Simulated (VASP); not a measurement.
# BP, energy along a vibration (SMASS = -2): which settings are enough?

BP, F-43m (no. 216), atoms displaced along the mode, 2 atoms in the cell. PBE, energy along a line of displacements; PAW potentials P, B (PBE set). VASP 6.6.1.

Wanted: harmonic frequency within 1 %.

Space group without the displacement: F-43m (no. 216); Mode: optical mode at Gamma along [111].

POSCAR of the starting run:
```
BP
1.0
    0.0000000000      2.2690000000      2.2690000000
    2.2690000000      0.0000000000      2.2690000000
    2.2690000000      2.2690000000      0.0000000000
P B
1 1
Direct
    0.2473668050      0.2473668050      0.2473668050
    0.0075448617      0.0075448617      0.0075448617

    0.0029873597   0.0029873597   0.0029873597
   -0.0085596456  -0.0085596456  -0.0085596456
```

The series start from k mesh: 6 × 6 × 6; Cutoff (eV): 420; Step along the mode (Å): 0.02; Extrapolation between steps (IWAVPR): 11. Each series keeps the choices made before it, and each single choice may use up half of a tolerance.

## k mesh

| k mesh | Harmonic frequency (THz) | Time (s) |
|---|---|---|
| 3 × 3 × 3 | 25.43 | 11 |
| 4 × 4 × 4 | 24.56 | 15 |
| 5 × 5 × 5 | 24.27 | 26 |
| 6 × 6 × 6 | 24.16 | 29 |
| 7 × 7 × 7 | 24.12 | 33 |
| 9 × 9 × 9 (reference) | 24.1 | 57 |

Chosen: 6 × 6 × 6, the loosest value from which every tighter one stays within half of the tolerance.

## Cutoff (eV)

| Cutoff (eV) | Harmonic frequency (THz) | Time (s) |
|---|---|---|
| 230 | 24.23 | 8.6 |
| 280 | 24.07 | 16 |
| 320 | 24.15 | 20 |
| 370 | 24.16 | 20 |
| 420 | 24.16 | 29 |
| 480 (reference) | 24.16 | 22 |

Chosen: 230.

## Extrapolation between steps (IWAVPR)

| Extrapolation between steps (IWAVPR) | Harmonic frequency (THz) | Time (s) |
|---|---|---|
| 11 | 24.32 | 9.2 |
| 12 | 24.32 | 7.8 |
| 0 | 24.32 | 9.9 |

Chosen: 11; no other choice that stays within half of the tolerance saves 30 % of the time.

Also changed on the way: Step along the mode (Å): 0.04.

## All choices together

| Input | Harmonic frequency (THz) | Time (s) |
|---|---|---|
| defaults on a coarse mesh (naive) | 24.43 | 3.0 |
| chosen settings | 24.32 | 9.2 |
| reference settings throughout | 24.1 | 52 |

The tolerance is met.

## The input

INCAR:
```
SYSTEM = BP
GGA      = PE             ! functional
PREC     = Accurate       ! precision mode
ENCUT    = 230            ! plane-wave cutoff, eV
EDIFF    = 1E-7           ! SCF threshold, eV
ALGO     = Normal         ! electronic algorithm
LREAL    = .False.        ! projectors in reciprocal space
LASPH    = .True.         ! aspherical terms in the spheres
ISMEAR   = 0              ! smearing method
SIGMA    = 0.03           ! smearing width, eV
ISYM     = 0            
LWAVE    = .False.        ! write WAVECAR
LCHARG   = .False.        ! write CHGCAR
IBRION   = 0              ! ionic algorithm
SMASS    = -2           
POTIM    = 1              ! step
NSW      = 9              ! ionic steps
NELMIN   = 4            
IWAVPR   = 11           
KPAR     = 2             
```

KPOINTS:
```
Automatic mesh
0
Gamma
  6 6 6
  0 0 0
```

POSCAR:
```
BP
1.0
    0.0000000000      2.2690000000      2.2690000000
    2.2690000000      0.0000000000      2.2690000000
    2.2690000000      2.2690000000      0.0000000000
P B
1 1
Direct
    0.2447336100      0.2447336100      0.2447336100
    0.0150897235      0.0150897235      0.0150897235

    0.0059747195   0.0059747195   0.0059747195
   -0.0171192913  -0.0171192913  -0.0171192913
```

Commands:
```
cat potpaw_PBE.64/P/POTCAR potpaw_PBE.64/B/POTCAR > POTCAR
mpirun -np 2 vasp_std > vasp.out
```

The chosen input took VASP 6.6.1 9.2 s on 2 cores (Intel Xeon Platinum 8375C @ 2.90GHz (Ice Lake)), a shared host.

## An input that fails: electronic threshold far too loose

It runs to its end, but against the unchanged starting input it is off by 3.9 % in the harmonic frequency.

Changes against the starting input:
```
- EDIFF = 1e-07
- NELMIN = 4
+ EDIFF = 0.1
```
